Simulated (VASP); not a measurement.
The system is YbB6.

```
Yb B
1.0
     4.14440    0.00000    0.00000
     0.00000    4.14440    0.00000
     0.00000    0.00000    4.14440
Yb B
1 6
Direct
  0.00000 0.00000 0.00000
  0.50000 0.50000 0.79300
  0.50000 0.50000 0.20700
  0.50000 0.79300 0.50000
  0.79300 0.50000 0.50000
  0.50000 0.20700 0.50000
  0.20700 0.50000 0.50000
```

Base run:

* Program: VASP 6.6.1
* Functional: revPBE
* Potentials or basis: VASP PAW PBE potentials, release 64 (Yb, B)
* Cutoff: 520 eV
* k mesh: 5 × 5 × 5
* Occupations: fermi-dirac, width 0.05 eV
* Spin: collinear spin, ferromagnetic start
* Starting moments: [1.0, 0.0, 0.0, 0.0, 0.0, 0.0, 0.0] μB

Its results: pressure 2.3 GPa; net moment 0.00 μB per cell; largest force 1.753 eV/Å.

The run is repeated on the same cell with these changes: functional from revPBE to RPBE. What comes out?

Pressure 3.4 GPa; net moment 0.00 μB per cell; largest force 1.772 eV/Å.

Caveats: the PAW data sets were made with another functional, which shifts forces and pressure a little.

Wall-clock times with 7 atoms in the input: revPBE band structure, 5.1 min; RPBE band structure, 5.9 min. They ran on one MPI rank of AMD EPYC 9R45 (Zen 5). Launch command: `mpirun -np 1 vasp_std > vasp.out`. The times give a sense of scale, and aren't a controlled comparison. The hosts were shared with other jobs.
